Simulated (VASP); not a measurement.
# Al2Si2H4O9 (Cc) in VASP: electric field gradients with r2SCAN

Aim: the electric field gradients of Al2Si2H4O9 with r2SCAN.

Everything below comes from runs of VASP 6.6.1. Logs are shortened: lines on timing, memory, paths and dates and some standing lists are left out, and cuts for length are marked.

**1. The cell of the first run**

Symmetry: Cc, No. 9, monoclinic system. Conventional cell: a = 5.215 Å, b = 9.057 Å, c = 14.590 Å, α = 90.00°, β = 96.42°, γ = 90.00°. Al (site symmetry 1) has 6 O at 1.87 to 2.04 Å and 4 H at 2.44 to 2.59 Å within 2.6 Å. Within 2.6 Å of Al (site symmetry 1) lie 6 O at 1.87 to 2.02 Å and 4 H at 2.45 to 2.56 Å. Within 2.2 Å of Si (site symmetry 1) lie 4 O at 1.62 to 1.65 Å. Si (site symmetry 1) has 4 O at 1.62 to 1.65 Å within 2.2 Å. Within 1.3 Å of H (site symmetry 1) lie 1 O at 0.97 Å. H (site symmetry 1) has 1 O at 0.97 Å within 1.3 Å. H (site symmetry 1) has 1 O at 0.97 Å within 1.3 Å. Within 1.3 Å of H (site symmetry 1) lie 1 O at 0.97 Å.

**2. Electric field gradients, r2SCAN**

Contents of POSCAR:

```
Al2Si2H4O9
1.0
    2.6075860000     -4.5287480000      0.0000000000
    2.6075860000      4.5287480000      0.0000000000
   -1.6318030000      0.0000000000     14.4983730000
Al Si H O
4 4 8 18
Direct
    0.6599150000      0.1689550000      0.7308240000
    0.1689550000      0.6599150000      0.2308240000
    0.0010670000      0.8390940000      0.7291450000
    0.8390940000      0.0010670000      0.2291450000
    0.6124620000      0.4145300000      0.5393580000
    0.4145300000      0.6124620000      0.0393580000
    0.9273370000      0.0726440000      0.5386930000
    0.0726440000      0.9273370000      0.0386930000
    0.3097290000      0.6760170000      0.6539570000
    0.6760170000      0.3097290000      0.1539570000
    0.0372130000      0.5550130000      0.8583020000
    0.5550130000      0.0372130000      0.3583020000
    0.3609450000      0.2561750000      0.8517740000
    0.2561750000      0.3609450000      0.3517740000
    0.6988150000      0.8647270000      0.8563550000
    0.8647270000      0.6988150000      0.3563550000
    0.7223410000      0.1979450000      0.4919250000
    0.1979450000      0.7223410000      0.9919250000
    0.7856560000      0.7295440000      0.4916420000
    0.7295440000      0.7856560000      0.9916420000
    0.2598360000      0.2715750000      0.5049500000
    0.2715750000      0.2598360000      0.0049500000
    0.6887520000      0.4702340000      0.6502640000
    0.4702340000      0.6887520000      0.1502640000
    0.9229740000      0.0874010000      0.6498250000
    0.0874010000      0.9229740000      0.1498250000
    0.3090720000      0.8623990000      0.6560640000
    0.8623990000      0.3090720000      0.1560640000
    0.9620630000      0.5237470000      0.7937280000
    0.5237470000      0.9620630000      0.2937280000
    0.3503020000      0.1383740000      0.7965920000
    0.1383740000      0.3503020000      0.2965920000
    0.7406660000      0.9116820000      0.7934720000
    0.9116820000      0.7406660000      0.2934720000
```

Contents of INCAR.step1:

```
  PREC = Accurate
  ENCUT = 520
  ISMEAR = -1
  SIGMA = 0.02
  LREAL = Auto
  LASPH = T
  NELM = 100
  NBANDS = 95
  GGA = PE
  ALGO = Normal
  EDIFF = 1E-4
  LWAVE = T
  LCHARG = F
```

Contents of INCAR.step2:

```
  PREC = Accurate
  ENCUT = 520
  EDIFF = 1E-8
  ISMEAR = -1
  SIGMA = 0.02
  LREAL = Auto
  LASPH = T
  NELM = 100
  ALGO = Normal
  ISIF = 2
  LWAVE = F
  LCHARG = F
  METAGGA = R2SCAN
  LMIXTAU = T
  LEFG = T
  NBANDS = 95
  ISTART = 1
```

Contents of KPOINTS:

```
regular mesh
0
Gamma
  5 5 2
```

Potentials or basis: VASP PAW PBE potentials, release 64 (Al, Si, H, O).

Run with:

```
cat potpaw_PBE.64/Al/POTCAR potpaw_PBE.64/Si/POTCAR potpaw_PBE.64/H/POTCAR potpaw_PBE.64/O/POTCAR > POTCAR
cp INCAR.step1 INCAR
mpirun -np 1 vasp_std > vasp.out
cp INCAR.step2 INCAR
mpirun -np 1 vasp_std > vasp.out
```

OUTCAR:

```text
PREC = Accurate
   ENCUT = 520
   EDIFF = 1E-8
   ISMEAR = -1
   LREAL = Auto
   LASPH = T
   NELM = 100
   ISIF = 2
   METAGGA = R2SCAN
   ISTART = 1

 ion  position               nearest neighbor table
   1  0.660  0.169  0.731-  29 1.87  33 1.87  31 1.87  27 1.94  23 1.97  25 2.04   3 2.98   3 3.03
                             3 3.04   5 3.19
   2  0.169  0.660  0.231-  30 1.87  34 1.87  32 1.87  28 1.94  24 1.97  26 2.04   4 2.98   4 3.03
                             4 3.04   6 3.19
   3  0.001  0.839  0.729-  33 1.87  29 1.87  31 1.87  27 1.94  25 1.96  23 2.02   1 2.98   1 3.03
                             1 3.04   7 3.18
   4  0.839  0.001  0.229-  34 1.87  30 1.87  32 1.87  28 1.94  26 1.96  24 2.02   2 2.98   2 3.03
                             2 3.04   8 3.18
   5  0.612  0.415  0.539-  23 1.62  21 1.64  17 1.64  19 1.65   7 2.98   7 2.98   7 3.10   1 3.19
[... 19 lines left out ...]
  21  0.260  0.272  0.505-   5 1.64   7 1.64
  22  0.272  0.260  0.005-   6 1.64   8 1.64
  23  0.689  0.470  0.650-   5 1.62   1 1.97   3 2.02
  24  0.470  0.689  0.150-   6 1.62   2 1.97   4 2.02
  25  0.923  0.087  0.650-   7 1.62   3 1.96   1 2.04
  26  0.087  0.923  0.150-   8 1.62   4 1.96   2 2.04
  27  0.309  0.862  0.656-   9 0.97   1 1.94   3 1.94
  28  0.862  0.309  0.156-  10 0.97   2 1.94   4 1.94
  29  0.962  0.524  0.794-  11 0.97   1 1.87   3 1.87
  30  0.524  0.962  0.294-  12 0.97   2 1.87   4 1.87
  31  0.350  0.138  0.797-  13 0.97   1 1.87   3 1.87
  32  0.138  0.350  0.297-  14 0.97   2 1.87   4 1.87
  33  0.741  0.912  0.793-  15 0.97   1 1.87   3 1.87
  34  0.912  0.741  0.293-  16 0.97   2 1.87   4 1.87

  LATTYP: Found a base centered monoclinic cell.
 ALAT       =     5.2151720000
 B/A-ratio  =     1.7367588260
 C/A-ratio  =     2.7975902516
 COS(beta)  =    -0.1118445908

  Lattice vectors:

 A1 = (   2.6075860000,  -4.5287480000,   0.0000000000)
 A2 = (   2.6075860000,   4.5287480000,   0.0000000000)
 A3 = (  -1.6318030000,   0.0000000000,  14.4983730000)

Analysis of symmetry for initial positions (statically):
=====================================================================
 Subroutine PRICEL returns:
 Original cell was already a primitive cell.

 Routine SETGRP: Setting up the symmetry group for a
 base centered monoclinic supercell.

 Subroutine GETGRP returns: Found  2 space group operations
 (whereof  1 operations were pure point group operations)
 out of a pool of  4 trial point group operations.

The static configuration has the point symmetry C_1 .
 The point group associated with its full space group is C_1h.

Analysis of symmetry for dynamics (positions and initial velocities):
=====================================================================
 Subroutine PRICEL returns:
 Original cell was already a primitive cell.

 Routine SETGRP: Setting up the symmetry group for a
 base centered monoclinic supercell.

 Subroutine GETGRP returns: Found  2 space group operations
 (whereof  1 operations were pure point group operations)
 out of a pool of  4 trial point group operations.

The dynamic configuration has the point symmetry C_1 .
 The point group associated with its full space group is C_1h.

 Subroutine INISYM returns: Found  2 space group operations
 (whereof  1 operations are pure point group operations),
 and found     1 'primitive' translations

----------------------------------------------------------------------------------------

                                     Primitive cell

  volume of cell :     342.4255

  direct lattice vectors                    reciprocal lattice vectors
     2.607586000 -4.528748000  0.000000000     0.191748230 -0.110405790  0.021581410
     2.607586000  4.528748000  0.000000000     0.191748230  0.110405790  0.021581410
    -1.631803000  0.000000000 14.498373000     0.000000000  0.000000000  0.068973257

  length of vectors
     5.225807420  5.225807420 14.589914348     0.222311897  0.222311897  0.068973257

  position of ions in fractional coordinates (direct lattice)
     0.659915000  0.168955000  0.730824000
     0.168955000  0.659915000  0.230824000
     0.001067000  0.839094000  0.729145000
     0.839094000  0.001067000  0.229145000
     0.612462000  0.414530000  0.539358000
     0.414530000  0.612462000  0.039358000
[... 26 lines left out ...]
     0.740666000  0.911682000  0.793472000
     0.911682000  0.740666000  0.293472000
[... 114 lines left out ...]
   NUPDOWN=      -1.0000    fix difference up-down
   EMIN   =  10.00;   EMAX   =-10.00  energy-range for DOS
   EFERMI =   0.00;   METHOD = LEGACY
   ISMEAR =    -1;   SIGMA  =   0.02  broadening in eV -4-tet -1-fermi 0-gaus
   EFERMI_NEDOS =   21; number of points for ismear=-14 and -15
   IALGO  =     38    algorithm
   IMIX   =      4    mixing-type and parameters
     AMIX     =   0.40;   BMIX     =  1.00
     AMIX_MAG =   1.60;   BMIX_MAG =  1.00
  volume/ion in A,a.u.               =      10.07        67.96
  Fermi-wavevector in a.u.,A,eV,Ry     =   1.226517  2.317781 20.467849  1.504344
  Thomas-Fermi vector in A             =   2.361515
   LORBIT       =      0    0 simple, 1 ext, 2 COOP (PROOUT), +10 PAW based schemes
   METAGGA = R2SCAN    functional components
   LHFCALC =     F    Hartree Fock is set to
   AEXX    =    0.0000 exact exchange contribution
   IVDW    =     0    specifies the selected vdW correction
   LEPSILON=     F    determine dielectric tensor
   LRPA    =     F    only Hartree local field effects (RPA)
 non-spin polarized calculation
  energy-cutoff  :      520.00
  volume of cell :      342.43
 maximum number of plane-waves:      9242
   NGX = 19   NGY = 19   NGZ = 55

 number of electron     143.9999975 magnetization

 Free energy of the ion-electron system (eV)
  ---------------------------------------------------
  ext. energy  EPLUGINS =         0.00000000
  ---------------------------------------------------
  free energy    TOTEN  =      -279.95030547 eV

  energy without entropy =     -279.95030547  energy(sigma->0) =     -279.95030547

 E-fermi :   1.3387     XC(G=0):  -9.8240

 val. band max:        0.8595790077   @ k =   0.4000  -0.0000   0.5000
 cond. band min:       6.4611736903   @ k =   0.0000   0.0000   0.0000
 fundamental gap:      5.6015946826
 Fermi energy:         1.3386541198

 k-point     1 :       0.0000    0.0000    0.0000
  band No.  band energies     occupation
      1     -19.9035      2.00000
      2     -19.8835      2.00000
      3     -18.5768      2.00000
      4     -18.4985      2.00000
      5     -18.1651      2.00000
      6     -18.1644      2.00000
[... 1555 lines left out ...]
     83      11.0872      0.00000
     84      11.0872      0.00000
 [bands above 84 left out]

------------------------ aborting loop because EDIFF is reached ----------------------------------------

  FORCE on cell =-STRESS in cart. coord.  units (eV):
  Direction    XX          YY          ZZ          XY          YZ          ZX
  --------------------------------------------------------------------------------------
  -------------------------------------------------------------------------------------
  Total      -10.5202723    -10.9761781    -11.4382046      0.0000000      0.0000000     -0.0371839
  in kB      -49.2233881    -51.3565295    -53.5183091      0.0000000      0.0000000     -0.1739800
  external PRESSURE =     -51.3660756 kB  Pullay stress =       0.0000000 kB

 VOLUME and BASIS-vectors are now :
 -----------------------------------------------------------------------------
  energy-cutoff  :      520.00
  volume of cell :      342.43
      direct lattice vectors                 reciprocal lattice vectors
     2.607586000 -4.528748000  0.000000000     0.191748230 -0.110405790  0.021581410
     2.607586000  4.528748000  0.000000000     0.191748230  0.110405790  0.021581410
    -1.631803000  0.000000000 14.498373000     0.000000000  0.000000000  0.068973257

 POSITION                                       TOTAL-FORCE (eV/Angst)
 -----------------------------------------------------------------------------------
      0.96879     -2.22343     10.59576         0.027929     -0.012583      0.016427
      1.78469      2.22343      3.34657         0.027929      0.012583      0.016427
      1.00097      3.79521     10.57142        -0.014880      0.020490      0.048375
      1.81687     -3.79521      3.32223        -0.014880     -0.020490      0.048375
      1.79784     -0.89638      7.81981        -0.009644      0.010912     -0.106241
      2.61375      0.89638      0.57063        -0.009644     -0.010912     -0.106241
[... 26 lines left out ...]
      3.01385      0.77449     11.50405        -0.000646     -0.004082      0.117896
      3.82975     -0.77449      4.25487        -0.000646      0.004082      0.117896
 -----------------------------------------------------------------------------------
    total drift:                               -0.011880     -0.000000      0.004615

  FREE ENERGIE OF THE ION-ELECTRON SYSTEM (eV)
  ---------------------------------------------------
  free  energy   TOTEN  =      -279.9503054719 eV

  energy  without entropy=     -279.9503054718  energy(sigma->0) =     -279.95030547

 Electric field gradients (V/A^2)
---------------------------------------------------------------------
 ion       V_xx      V_yy      V_zz      V_xy      V_xz      V_yz
---------------------------------------------------------------------
   1      -6.935     2.888     4.047    -3.094    -7.179     3.944
   2      -6.935     2.888     4.047     3.094    -7.179    -3.944
   3       2.845    -6.252     3.407     2.564     5.974    -3.181
   4       2.845    -6.252     3.407    -2.564     5.974     3.181
   5       9.395     4.287   -13.683     2.477    -5.493     2.145
   6       9.395     4.287   -13.683    -2.477    -5.493    -2.145
[... 26 lines left out ...]
  33     -71.481   -22.058    93.539     1.901   -75.260    -2.205
  34     -71.481   -22.058    93.539    -1.901   -75.260     2.205
---------------------------------------------------------------------

 Electric field gradients after diagonalization (V/A^2)
 (convention: |V_zz| > |V_xx| > |V_yy|)
----------------------------------------------------------------------
 ion       V_xx      V_yy      V_zz     asymmetry (V_yy - V_xx)/ V_zz
----------------------------------------------------------------------
   1     -10.569    -0.127    10.697       0.976
   2     -10.569    -0.127    10.697       0.976
   3      -8.957    -0.170     9.126       0.963
   4      -8.957    -0.170     9.126       0.963
   5      11.204     4.078   -15.282       0.466
   6      11.204     4.078   -15.282       0.466
[... 26 lines left out ...]
  33    -100.662   -22.097   122.759       0.640
  34    -100.662   -22.097   122.759       0.640
----------------------------------------------------------------------

           NMR quadrupolar parameters

 Cq : quadrupolar parameter    Cq=e*Q*V_zz/h
 eta: asymmetry parameters     (V_yy - V_xx)/ V_zz
 Q  : nuclear electric quadrupole moment in mb (millibarn)
----------------------------------------------------------------------
 ion       Cq(MHz)       eta       Q (mb)
----------------------------------------------------------------------
   1       0.026       0.976       1.000
   2       0.026       0.976       1.000
   3       0.022       0.963       1.000
   4       0.022       0.963       1.000
   5      -0.037       0.466       1.000
   6      -0.037       0.466       1.000
[... 26 lines left out ...]
  33       0.297       0.640       1.000
  34       0.297       0.640       1.000
----------------------------------------------------------------------
```

Run time: 31 min. Hardware: 1 thread of Intel Xeon 6975P-C (Granite Rapids), shared host; peak memory 0.67 GiB.

Results:

| Item | Value |
| --- | --- |
| Free energy | -279.9503 eV |
| Pressure | -5.1 GPa |
| Largest force | 0.405 eV/Å |
| Band gap on the k mesh | 5.60 eV (least direct gap 5.70 eV) |
| Largest electric field gradient by atom | Al +10.7, +9.1 (each value once); Si -15.3, -14.0 (each value once); H +40.9, +39.8, +42.9, +40.2 (each value once); O +78.3, +77.9, +86.1, +54.6, -55.3, +124.7, +122.7, +129.1, +122.8 (each value once) V/Å² |

Forces in eV/Å, atoms in the order of the input:
```
Al   0.028 -0.013  0.016
Al   0.028  0.013  0.016
Al  -0.015  0.020  0.048
Al  -0.015 -0.020  0.048
Si  -0.010  0.011 -0.106
Si  -0.010 -0.011 -0.106
Si   0.016  0.009 -0.125
Si   0.016 -0.009 -0.125
H    0.154  0.312  0.023
H    0.154 -0.312  0.023
H   -0.063  0.068 -0.360
H   -0.063 -0.068 -0.360
H   -0.078 -0.203 -0.309
H   -0.078  0.203 -0.309
H    0.119  0.012 -0.322
H    0.119 -0.012 -0.322
O    0.094  0.003  0.394
O    0.094 -0.003  0.394
O   -0.041  0.071  0.390
O   -0.041 -0.071  0.390
O   -0.061 -0.122  0.308
O   -0.061  0.122  0.308
O    0.001 -0.070 -0.243
O    0.001  0.070 -0.243
O   -0.047 -0.048 -0.253
O   -0.047  0.048 -0.253
O   -0.138 -0.216  0.149
O   -0.138  0.216  0.149
O    0.001  0.030  0.156
O    0.001 -0.030  0.156
O    0.041  0.086  0.114
O    0.041 -0.086  0.114
O   -0.001 -0.004  0.118
O   -0.001  0.004  0.118
```

Electric field gradients, principal values (V/Å²):
```csv
atom,least,middle,greatest (by size)
1 Al,-0.127,-10.569,10.697
2 Al,-0.127,-10.569,10.697
3 Al,-0.170,-8.957,9.126
4 Al,-0.170,-8.957,9.126
5 Si,4.078,11.204,-15.282
6 Si,4.078,11.204,-15.282
7 Si,4.282,9.673,-13.956
8 Si,4.282,9.673,-13.956
9 H,-19.441,-21.435,40.876
10 H,-19.441,-21.435,40.876
11 H,-18.739,-21.050,39.789
12 H,-18.739,-21.050,39.789
13 H,-20.106,-22.837,42.943
14 H,-20.106,-22.837,42.943
15 H,-18.886,-21.292,40.178
16 H,-18.886,-21.292,40.178
17 O,-14.243,-64.068,78.311
18 O,-14.243,-64.068,78.311
19 O,-13.889,-63.978,77.867
20 O,-13.889,-63.978,77.867
21 O,-29.209,-56.844,86.053
22 O,-29.209,-56.844,86.053
23 O,-0.071,-54.530,54.601
24 O,-0.071,-54.530,54.601
25 O,0.389,54.953,-55.342
26 O,0.389,54.953,-55.342
27 O,-32.421,-92.261,124.682
28 O,-32.421,-92.261,124.682
29 O,-22.875,-99.845,122.720
30 O,-22.875,-99.845,122.720
31 O,-27.247,-101.828,129.075
32 O,-27.247,-101.828,129.075
33 O,-22.097,-100.662,122.759
34 O,-22.097,-100.662,122.759
```

Caveat: the cell stands under tension; without QUAD_EFG the Cq values of the log hold for a quadrupole moment of 1 mb, not for the nuclei; the PAW data sets were made with another functional, which shifts forces and pressure a little; an odd mesh through Γ misses points on the zone boundary, where band edges can lie.
